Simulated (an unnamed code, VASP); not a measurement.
# CaS (Oldhamite) in two plane-wave programs

Aim: how closely do two programs agree when they are given the same cell, functional and k mesh?

Method: plane waves, with VASP 6.6.1 beside it; band structure at HSE06 and band structure at PBE0, in the unnamed code.

## (1) Starting point

The structure is cubic, space group Fm-3m (No. 225). The conventional cell has a = 5.690 Å, b = 5.690 Å, c = 5.690 Å, α = 90.00°, β = 90.00°, γ = 90.00°. Ca has 6 S at 2.85 Å nearest. Nearest to S lie 6 Ca at 2.85 Å. Farther neighbours and most contacts between anions are not listed.

As a file:

```xyz
2
Lattice="0.0000 2.8451 2.8451 2.8451 0.0000 2.8451 2.8451 2.8451 0.0000" Properties=species:S:1:pos:R:3 pbc="T T T"
Ca    0.0000    0.0000    0.0000
S     2.8451    2.8451    2.8451
```

## (2) VASP: band structure, HSE06

Levels along a path test the potential and the projectors away from the mesh points.

Lines of VASP's logs that name or quote its potential files are left out.

INCAR reads:

```
SYSTEM = CaS
PREC = Accurate
ENCUT = 350
EDIFF = 1E-06
NELM = 100
ISMEAR = 0
SIGMA = 0.03
LREAL = .FALSE.
ALGO = Normal
LHFCALC = .TRUE.
AEXX = 0.25
GGA = PE
HFSCREEN = 0.2
LASPH = .TRUE.
NBANDS = 14
PRECFOCK = Fast
LORBIT = 11
LWAVE = .FALSE.
LCHARG = .FALSE.
KPAR = 4
```

POSCAR reads:

```
CaS
1.0
    0.0000000000      2.8451500000      2.8451500000
    2.8451500000      0.0000000000      2.8451500000
    2.8451500000      2.8451500000      0.0000000000
Ca S
1 1
Direct
    0.0000000000      0.0000000000      0.0000000000
    0.5000000000      0.5000000000      0.5000000000
```

KPOINTS reads:

```
Automatic mesh
0
Gamma
4 4 4
0 0 0
```

KPOINTS_OPT reads:

```
Line mode
10
Line-mode
Reciprocal
  0.00000000   0.00000000   0.00000000 GAMMA
  0.50000000   0.00000000   0.50000000 X

  0.50000000   0.00000000   0.50000000 X
  0.50000000   0.25000000   0.75000000 W

  0.50000000   0.25000000   0.75000000 W
  0.37500000   0.37500000   0.75000000 K

  0.37500000   0.37500000   0.75000000 K
  0.00000000   0.00000000   0.00000000 GAMMA

  0.00000000   0.00000000   0.00000000 GAMMA
  0.50000000   0.50000000   0.50000000 L

  0.50000000   0.50000000   0.50000000 L
  0.62500000   0.25000000   0.62500000 U

  0.62500000   0.25000000   0.62500000 U
  0.50000000   0.25000000   0.75000000 W

  0.50000000   0.25000000   0.75000000 W
  0.50000000   0.50000000   0.50000000 L

  0.50000000   0.50000000   0.50000000 L
  0.37500000   0.37500000   0.75000000 K

  0.62500000   0.25000000   0.62500000 U
  0.50000000   0.00000000   0.50000000 X
```

The projector-augmented-wave data sets are Ca_sv and S (PBE family, release 64).

Command:

```
mpirun -np 4 vasp_std
```

Numbers of over 12 decimals in the logs are rounded to 6 here.

Log:

```text
[banner, memory and clock lines left out]
running    4 mpi-ranks, on    1 nodes
 distrk:  each k-point on    1 cores,    4 groups
 distr:  one band on    1 cores,    1 groups

 POSCAR found type information on POSCAR CaS
 POSCAR found :  2 types and       2 ions
 LDA part: xc-table for (Slater+PW92), standard interpolation
 found WAVECAR, reading the header
 POSCAR, INCAR and KPOINTS ok, starting setup
 FFT: planning ... GRIDC
 FFT: planning ... GRID_SOFT
 FFT: planning ... GRID
 reading WAVECAR
 the WAVECAR file was read successfully
 initial charge from wavefunction
 entering main loop
       N       E                     dE             d eps       ncg     rms          rms(c)
DAV:   1    -0.116744200881E+02   -0.11674E+02   -0.61194E-01   254   0.697E+00    0.258E+00
DAV:   2    -0.116775016672E+02   -0.30816E-02   -0.35961E-02   276   0.156E+00    0.187E+00
DAV:   3    -0.116734621746E+02    0.40395E-02   -0.53836E-03   266   0.451E-01    0.121E+00
DAV:   4    -0.116728856899E+02    0.57648E-03   -0.13020E-03   294   0.209E-01    0.758E-01
DAV:   5    -0.116726739352E+02    0.21175E-03   -0.14796E-04   276   0.930E-02    0.421E-01
DAV:   6    -0.116725801204E+02    0.93815E-04   -0.38179E-05   278   0.534E-02    0.218E-01
DAV:   7    -0.116725498682E+02    0.30252E-04   -0.14509E-05   236   0.311E-02    0.109E-01
DAV:   8    -0.116725401325E+02    0.97356E-05   -0.39612E-06   260   0.171E-02    0.543E-02
DAV:   9    -0.116725367292E+02    0.34034E-05   -0.14174E-06   212   0.105E-02    0.270E-02
DAV:  10    -0.116725356587E+02    0.10705E-05   -0.62923E-07   202   0.720E-03    0.130E-02
DAV:  11    -0.116725353617E+02    0.29694E-06   -0.29276E-07   136   0.454E-03
   1 F= -.11672535E+02 E0= -.11672535E+02  d E =-.891403E-38
 Start KPOINTS_OPT (optional k-point list driver)
k-point batch [1-8\100]
       N       E                     dE             ncg
DAV:   1    -0.724188856876E+03   -0.22098E+04      224
DAV:   2    -0.161975103495E+04   -0.89556E+03      296
DAV:   3    -0.167735596681E+04   -0.57605E+02      278
DAV:   4    -0.167898567698E+04   -0.16297E+01      320
DAV:   5    -0.167901585742E+04   -0.30180E-01      294
DAV:   6    -0.167901635043E+04   -0.49301E-03      314
DAV:   7    -0.167901636048E+04   -0.10051E-04      272
DAV:   8    -0.167901636062E+04   -0.13972E-06      172
[...]
k-point batch [97-100\100]
       N       E                     dE             ncg
DAV:   1     0.145373705792E+04   -0.24410E+04      112
DAV:   2     0.104010409872E+04   -0.41363E+03      148
DAV:   3     0.101664324913E+04   -0.23461E+02      148
DAV:   4     0.101590805122E+04   -0.73520E+00      168
DAV:   5     0.101589651925E+04   -0.11532E-01      136
DAV:   6     0.101589640775E+04   -0.11151E-03      168
DAV:   7     0.101589640605E+04   -0.16947E-05      104
DAV:   8     0.101589640601E+04   -0.40891E-07      104
```

Hardware: 4 MPI ranks of Intel Xeon 6975P-C (Granite Rapids), shared host.

From OUTCAR (step 2):

```text
ion  position               nearest neighbor table
   1  0.000  0.000  0.000-   2 2.85   2 2.85   2 2.85   2 2.85   2 2.85   2 2.85
   2  0.500  0.500  0.500-   1 2.85   1 2.85   1 2.85   1 2.85   1 2.85   1 2.85

  LATTYP: Found a face centered cubic cell.
 ALAT       =     5.6903000000

 Subroutine GETGRP returns: Found 48 space group operations
 (whereof 48 operations were pure point group operations)

The static configuration has the point symmetry O_h .

 Found      8 irreducible k-points:

   k-points           NKPTS =      8   k-points in BZ     NKDIM =     64   number of bands    NBANDS=     14

   dimension x,y,z NGX =    28 NGY =   28 NGZ =   28
   dimension x,y,z NGXF=    56 NGYF=   56 NGZF=   56

   ENCUT  =  350.0 eV  25.72 Ry    5.07 a.u.   6.14  6.14  6.14*2*pi/ulx,y,z

   NELECT =      16.0000    total number of electrons

 k-points in reciprocal lattice and weights: Automatic mesh
   0.00000000  0.00000000  0.00000000       0.016
   0.25000000  0.00000000  0.00000000       0.125
   0.50000000  0.00000000  0.00000000       0.062
   0.25000000  0.25000000  0.00000000       0.094
   0.50000000  0.25000000  0.00000000       0.375
  -0.25000000  0.25000000  0.00000000       0.188
   0.50000000  0.50000000  0.00000000       0.047
  -0.25000000  0.50000000  0.25000000       0.094

  exchange ACFDT corr.  =         0.00000000  see jH, gK, PRB 81, 115126

 average (electrostatic) potential at core
       1 -40.3707       2 -83.0801

 E-fermi :   2.3780

 k-point     1 :       0.0000    0.0000    0.0000
  band No.  band energies     occupation
    ...
      4     -19.5762      2.00000
      5     -10.4092      2.00000
      6       2.1089      2.00000
      7       2.1089      2.00000
      8       2.1089      2.00000
      9       7.3257      0.00000
     10       7.6086      0.00000
     11       7.6086      0.00000
     12       7.6086      0.00000
     13       8.2810      0.00000
    ...

 k-point     2 :       0.2500    0.0000    0.0000
  band No.  band energies     occupation
    ...
      4     -19.5818      2.00000
      5      -9.9774      2.00000
      6       0.1404      2.00000
      7       1.4138      2.00000
      8       1.4138      2.00000
      9       7.5900      0.00000
     10       8.5264      0.00000
     11       8.5264      0.00000
     12       9.6519      0.00000
     13       9.8190      0.00000
    ...

 k-point     3 :       0.5000    0.0000    0.0000
  band No.  band energies     occupation
    ...
      4     -19.5875      2.00000
      5      -9.4888      2.00000
      6      -1.2879      2.00000
      7       0.8824      2.00000
      8       0.8824      2.00000
      9       8.3146      0.00000
     10       9.8014      0.00000
     11      10.0418      0.00000
     12      10.0418      0.00000
     13      12.1581      0.00000
    ...

  energy-cutoff  :      350.00
  volume of cell :       46.06
      direct lattice vectors                 reciprocal lattice vectors
     0.000000000  2.845150000  2.845150000    -0.175737659  0.175737659  0.175737659
     2.845150000  0.000000000  2.845150000     0.175737659 -0.175737659  0.175737659
     2.845150000  2.845150000  0.000000000     0.175737659  0.175737659 -0.175737659

 POSITION                                       TOTAL-FORCE (eV/Angst)
 -----------------------------------------------------------------------------------
      0.00000      0.00000      0.00000         0.000000     -0.000000      0.000000
      2.84515      2.84515      2.84515        -0.000000      0.000000     -0.000000
 -----------------------------------------------------------------------------------
    total drift:                                0.000000      0.000001      0.000001

  FREE ENERGIE OF THE ION-ELECTRON SYSTEM (eV)
  ---------------------------------------------------
  free  energy   TOTEN  =       -11.6725353617 eV

  energy  without entropy=      -11.6725353617  energy(sigma->0) =      -11.67253536

 total charge
# of ion       s       p       d       tot
------------------------------------------
    1        2.029   5.863   0.206   8.098
    2        1.306   2.501   0.000   3.807
--------------------------------------------------
tot          3.334   8.364   0.206  11.905

[... 3 further parts left out ...]
```

## (3) the unnamed code: band structure, HSE06

The unnamed code runs on its default PAW (the set named soft_2) files.

The same cell, functional, mesh and smearing now go to the unnamed code, which takes its cutoff from its data sets.

input.yaml reads:

```yaml
crystal:
  lattice:
    - [0.0, 2.84515, 2.84515]
    - [2.84515, 0.0, 2.84515]
    - [2.84515, 2.84515, 0.0]
  atoms:
    - { symbol: Ca, position: [0.0, 0.0, 0.0] }
    - { symbol: S, position: [0.5, 0.5, 0.5] }
hamiltonian:
  xc: { exchange: pbe, correlation: pbe, exx: { coeff: 0.25, omega: 0.2 } }
  pseudopotentials: { kind: paw }
kpoints:
  mp_grid: { grid: [4, 4, 4] }
  band_path:
    path:
      - [0.0, 0.0, 0.0]
      - [0.5, 0.0, 0.5]
      - [0.5, 0.22222, 0.72222]
      - [0.40278, 0.34722, 0.75]
      - [0.125, 0.125, 0.25]
      - [0.27778, 0.27778, 0.27778]
      - [0.55556, 0.38889, 0.55556]
      - [0.58333, 0.25, 0.66667]
      - [0.5, 0.30556, 0.69444]
      - [0.48611, 0.48611, 0.52778]
      - [0.625, 0.25, 0.625]
      - [0.5, 0.0, 0.5]
    npoints: 1
scf:
  occupations: { method: gaussian, width: 0.03 }
  n_extra_bands: 7
output:
  forces: true
  stress: true
  eigenvalues: true
  write_density: true
  write_potential: true
  elf: true
  volumetric_format: npy
```

Command:

```
dft run input.yaml --threads 4 --pin off --max-ram 9216MiB --backend cpu --events-out ev --progress --plain --runs-dir out
```

Log:

```text
Warning: output.stress: scf.convergence.dr2_threshold = 1e-7 eV (the SCF's general default) is looser than the 2e-10 eV advised for a printed stress (1e-10 eV for each atom of the cell: 2). What an SCF threshold leaves in a stress goes as its square root, and in the free energy as the threshold itself, and one threshold admits the most on a small cell: [figures from the program's tests cut] Set scf.convergence.dr2_threshold to 2e-10 eV or tighter. The threshold is an SCF's pass mark: one that does not reach it within its budget of iterations ends unconverged, or closes short of it on a stop that the run arms, and scf.convergence.dr2_threshold's page says what that costs each kind of run
Warning: output.stress: scf.exx.energy_threshold = 1e-6 eV is looser than the 2e-8 eV advised for a stress under a hybrid functional (1e-8 eV for each atom of the cell: 2). Every SCF of the exchange loop can meet its threshold on dr2 while the loop round them stops early: no threshold on dr2 bounds what that leaves in the stress. Set scf.exx.energy_threshold to 2e-8 eV or tighter. The threshold is the loop's pass mark: a loop that does not reach it within its budget of cycles ends unconverged, and scf.exx.energy_threshold's page has the law
scf.n_extra_bands = 7 over 8 filled bands (N_el = 16.0): the run solves 15 bands
Engine: dft, aarch64-unknown-linux-gnu
Pseudopotentials: kind: paw
Pseudopotential: Ca, paw, valence charge 10, recommended cutoff 420 eV (normal), Ca.paw
Pseudopotential: S, paw, valence charge 6, recommended cutoff 420 eV (normal), S.paw
Functional definition: unnamed
  parameter a_1 = 0.25
  parameter omega_1 = 0.2/angstrom
  exchange = pbe_x + (-a_1)*pbe_x_sr(omega_1) + a_1*exact_x_sr(omega_1)
  correlation = pbe_c
Crystal: 2 atoms, lattice volume = 46.062 Å³
Basis set: ecut = 420 eV, 893 PW (Γ), exchange–correlation on 54×54×54 points (8 copies of the dense FFT grid, shifted against one another)
Bands: 15, of which v1, the nominal top of the filled ones, is band 8 counted from 1 (7 counted from 0)
Symmetry: 48 space group operations
Space group: Fm-3m (ITA 225), of the structure as read, at distance tolerance 3.6e-5 Å
k-points: 8 of 64
Non-local potential: Ca, projectors of the file, l = 0: 3, l = 1: 2, l = 2: 2
Non-local potential: S, projectors of the file, l = 0: 2, l = 1: 2, l = 2: 2
PAW form: soft (Blöchl's): semilocal exchange-correlation on the pseudo side does not see the compensation charge
PAW frozen core: Ca, regenerated for the run's functional, and the local potential with it (the file was generated under x = pbe(κ = 0.804, μ = 0.219515), c = pbe(β = 0.066725))
PAW frozen core: S, regenerated for the run's functional, and the local potential with it (the file was generated under x = pbe(κ = 0.804, μ = 0.219515), c = pbe(β = 0.066725))
PAW one-centre angular grid: Ca, 110 points (default); XC on 64 Gauss nodes
PAW one-centre angular grid: S, 110 points (default); XC on 64 Gauss nodes
Initial density: superposition of atomic densities (neutral atoms: chi_scale 0, normalization atom), corrected by the library's trained network
Initial wavefunctions: pseudopotential atomic-orbital guess
Functional: x = pbe(κ = 0.804, μ = 0.219515), c = pbe(β = 0.066725), warm-up for x = pbe(κ = 0.804, μ = 0.219515) + 0.25 (exact − pbe) at short range (hse, ω = 0.2 Å⁻¹), c = pbe(β = 0.066725)
SCF iter   1: F=—  HF=-2723.248321 eV  |F-HF|=—  |Δ(HF+E_count)|=         —  Δρ=4.68e-4  dr2=9.27e-5  ethr=1.77e-3  ⟨swp⟩=2.1  Hψ=921  notcnv=0
preconditioner: auto → none  [insulator: Δε(μ)=2.340 eV  Ē_g=17.408 eV  σ=0.030 eV  W_gap=1.00  n_scr=14 (ndim 8)  ℏωp=20.5 eV  f_vac=0.000  D(μ)=0.00/eV (n_scr^D=0)]
iter 2 solved again at ethr=3.29e-8 eV; its pass at ethr=5.79e-7 eV (dr2=5.27e-6 eV) is discarded
SCF iter   2: F=-2723.248350 eV  HF=-2723.248322 eV  |F-HF|=2.81e-5  |Δ(HF+E_count)|=   5.52e-7  Δρ=1.44e-4  dr2=5.24e-6  ethr=3.29e-8  ⟨swp⟩=2.6  Hψ=468  notcnv=0  defer=1
SCF 1 stopped early in 2 iterations: F = -2723.248350 eV  dr2 = 5.24e-6
  greatest PAW one-centre occupation: 0.995 electrons in one spin orbital (limit 2), on the Ca atom at site 0 (counted from 0), in its partial waves of l = 0
Initial density: handed on by an earlier stage of this run
Initial wavefunctions: those handed on with the density
Functional: x = pbe(κ = 0.804, μ = 0.219515) + 0.25 (exact − pbe) at short range (hse, ω = 0.2 Å⁻¹), c = pbe(β = 0.066725)
Exchange kernel: α = 0.2500, screened, ω = 0.2000 Å⁻¹, Wigner–Seitz truncation, v(0) = 1103.8621 eV·Å³, q-mesh 4×4×4, nearest image of the exchange supercell L = 16.09 Å, pair-density grid 15×15×15, without the augmentation charges, whose exchange is taken in its separable form by FFT convolution over the k-point mesh (sized by the pseudopotential files, 24×24×24 at the most), smooth part of the exact exchange by density-matrix convolution
Frozen-core exchange: fock
SCF iter   1: F=—  HF=-2724.800894 eV  |F-HF|=—  |Δ(HF+E_count)|=         —  Δρ=4.09e-3  dr2=1.40e-2  ethr=3.28e-7  ⟨swp⟩=9.9  Hψ=719  notcnv=0
preconditioner: auto → none  [insulator: Δε(μ)=3.492 eV  Ē_g=12.343 eV  σ=0.030 eV  W_gap=1.00  n_scr=14 (ndim 8)  ℏωp=15.5 eV  f_vac=0.000  D(μ)=0.00/eV (n_scr^D=0)]
SCF iter   2: F=—  HF=-2724.795234 eV  |F-HF|=—  |Δ(HF+E_count)|=   5.66e-3  Δρ=1.75e-3  dr2=1.35e-3  ethr=3.28e-7  ⟨swp⟩=4.4  Hψ=437  notcnv=0
SCF iter   3: F=—  HF=-2724.798377 eV  |F-HF|=—  |Δ(HF+E_count)|=   3.14e-3  Δρ=9.38e-4  dr2=3.61e-4  ethr=3.28e-7  ⟨swp⟩=4.4  Hψ=355  notcnv=0  defer=1
SCF iter   4: F=—  HF=-2724.798256 eV  |F-HF|=—  |Δ(HF+E_count)|=   1.21e-4  Δρ=3.39e-4  dr2=5.29e-5  ethr=3.28e-7  ⟨swp⟩=3.0  Hψ=227  notcnv=0
SCF iter   5: F=—  HF=-2724.798246 eV  |F-HF|=—  |Δ(HF+E_count)|=   1.01e-5  Δρ=2.31e-5  dr2=5.68e-6  ethr=2.36e-7  ⟨swp⟩=2.0  Hψ=185  notcnv=0
SCF iter   6: F=—  HF=-2724.798284 eV  |F-HF|=—  |Δ(HF+E_count)|=   3.77e-5  Δρ=7.32e-5  dr2=4.68e-6  ethr=9.14e-10  ⟨swp⟩=4.6  Hψ=424  notcnv=0  defer=1
SCF iter   7: F=-2724.798281 eV  HF=-2724.798282 eV  |F-HF|=1.04e-6  |Δ(HF+E_count)|=   1.63e-6  Δρ=6.48e-6  dr2=1.75e-7  ethr=9.14e-10  ⟨swp⟩=4.8  Hψ=291  notcnv=0
SCF 2 stopped early in 7 iterations: F = -2724.798281 eV  dr2 = 1.75e-7
  greatest PAW one-centre occupation: 0.996 electrons in one spin orbital (limit 2), on the Ca atom at site 0 (counted from 0), in its partial waves of l = 0
hybrid outer 1: dexx = +3.878e-3 eV, tail = 4.58e-6 eV
Exchange kernel: α = 0.2500, screened, ω = 0.2000 Å⁻¹, Wigner–Seitz truncation, v(0) = 1103.8621 eV·Å³, q-mesh 4×4×4, nearest image of the exchange supercell L = 16.09 Å, pair-density grid 15×15×15, without the augmentation charges, whose exchange is taken in its separable form by FFT convolution over the k-point mesh (sized by the pseudopotential files, 24×24×24 at the most), smooth part of the exact exchange by density-matrix convolution
Frozen-core exchange: fock
SCF iter   1: F=—  HF=-2724.798274 eV  |F-HF|=—  |Δ(HF+E_count)|=         —  Δρ=3.38e-5  dr2=2.64e-7  ethr=1.43e-7  ⟨swp⟩=4.5  Hψ=320  notcnv=0
preconditioner: auto → none  [insulator: Δε(μ)=3.425 eV  Ē_g=12.226 eV  σ=0.030 eV  W_gap=1.00  n_scr=14 (ndim 8)  ℏωp=15.5 eV  f_vac=0.000  D(μ)=0.00/eV (n_scr^D=0)]
SCF iter   2: F=—  HF=-2724.798274 eV  |F-HF|=—  |Δ(HF+E_count)|=   6.42e-8  Δρ=1.39e-5  dr2=2.18e-8  ethr=1.19e-9  ⟨swp⟩=3.1  Hψ=227  notcnv=0
SCF iter   3: F=-2724.798274 eV  HF=-2724.798274 eV  |F-HF|=1.38e-9  |Δ(HF+E_count)|=   3.66e-9  Δρ=1.65e-6  dr2=7.86e-9  ethr=9.61e-11  ⟨swp⟩=3.2  Hψ=248  notcnv=0
SCF 3 converged in 3 iterations: F = -2724.798274 eV  dr2 = 7.86e-9
  Residual-converged pass: ⟨swp⟩=2.8  Hψ=203  notcnv=0  max |occ|·‖R‖ = 2.2e-6 eV (tolerance 2.4e-6 eV)  dr2=7.93e-9  dr2_onsite=6.96e-11  max |Δocc| = 0.0e0
hybrid outer 2: dexx = +5.776e-8 eV, tail = 1.73e-8 eV, Δε = 9.08e-4 eV (about 6.20e-5 eV left of the loop's levels)
NSCF: frozen V_eff on 12 k-points
hybrid SCF converged: 2 outer / 10 inner (+2 warm-up), last move |dexx| = 5.78e-8 eV, tail = 1.73e-8 eV
Stability not checked: this state was not tested for a lower state beside it, because the functional holds exact exchange (a hybrid, or Hartree-Fock), whose exchange loop this test does not read (fock_operator; see scf.lower_state_search)
Free energy (F): -2724.798274 eV
Frozen-core exchange: fock
Harris-Foulkes:  -2724.798274 eV  (|F-HF|=1.38e-9)
Internal energy: -2724.798274 eV  (E = F + TS)
E sigma→0 (E₀):  -2724.798274 eV
Fermi energy:    7.070344 eV
--- Per-component energies (eV) ---
  E_band       = -162.494349
  E_kinetic    = 386.388318
  E_local      = -820.497245  (includes V_loc(G=0)·N_el)
  E_nonlocal   = 91.160747
  E_hartree    = 269.065509
  E_xc         = -188.767619
  E_vxc        = -207.549202  (∫ρ·V_xc dr)
  E_exx        = -40.425074  (= α·E_x^exact, valence–valence)
  E_paw        = -1467.064912  (= ΣΔE_a)
  E_vpaw       = -69.277646  (= ΣTr[D̂ρ^β])
  E_aug_tail   = -0.000004  (compensation charges beyond the density's cutoff)
  E_ewald      = -954.412324
  E_core_change = -0.245671  (= ΣΔE_core)
  E_smearing   = -0.000000  (= −TS)
  E_closure    = 0.000000  (closes the sum)
  Σ components = -2724.798274   (vs F -2724.798274, Δ=0.00e0)
--- Forces (eV/Å), atoms counted from 1 ---
  atom   1  Ca    -0.00000000    -0.00000000     0.00000000
  atom   2  S      0.00000000    -0.00000000    -0.00000000
  max |Σ_I F_I| component: 3.94e-30 eV/Å
--- Stress (GPa, compression-positive) ---
        0.338716       0.000000      -0.000000
        0.000000       0.338716      -0.000000
        0.000000       0.000000       0.338716
  P = ⅓ Tr σ = 0.3387 GPa (3.387 kbar)
--- Band table (eV; the first three rows and the last of 8) ---
  k-point 0: bands = [... 4 lower, -7.1506, 5.3580, 5.3580, 5.3580, 10.5802, 10.8558, 10.8558, 10.8558, ... 3 higher]
  k-point 1: bands = [... 4 lower, -6.7221, 3.3933, 4.6661, 4.6661, 10.8386, 11.7685, 11.7685, 12.9024, ... 3 higher]
  k-point 2: bands = [... 4 lower, -6.2368, 1.9678, 4.1367, 4.1367, 11.5625, 13.0412, 13.2765, 13.2765, ... 3 higher]
  k-point 7: bands = [... 4 lower, -6.3111, 3.3880, 3.3880, 3.6784, 11.5238, 11.5238, 12.7433, 13.4750, ... 3 higher]
```

The job ended after 11 s (4 threads of Arm Neoverse V1, shared host; peak memory 0.54 GiB).

The column dr2 measures how far the density is from self-consistency, as an energy; F and HF (Harris–Foulkes) agree once it is small.

(Continued in part 2 of 2.)

[Lines on the potential files, build, host, timing and source positions are cut from VASP's logs without a mark.]

[Logs are printed without paths, hosts, clocks, repeated set-up lines and the standing remarks that a program may print on its own settings, such as how far it seeks lower states.]

[Hosts, paths, dates, database ids (printed as entryN), source tags and the programs' standing remarks are cut or masked in the printed files.]
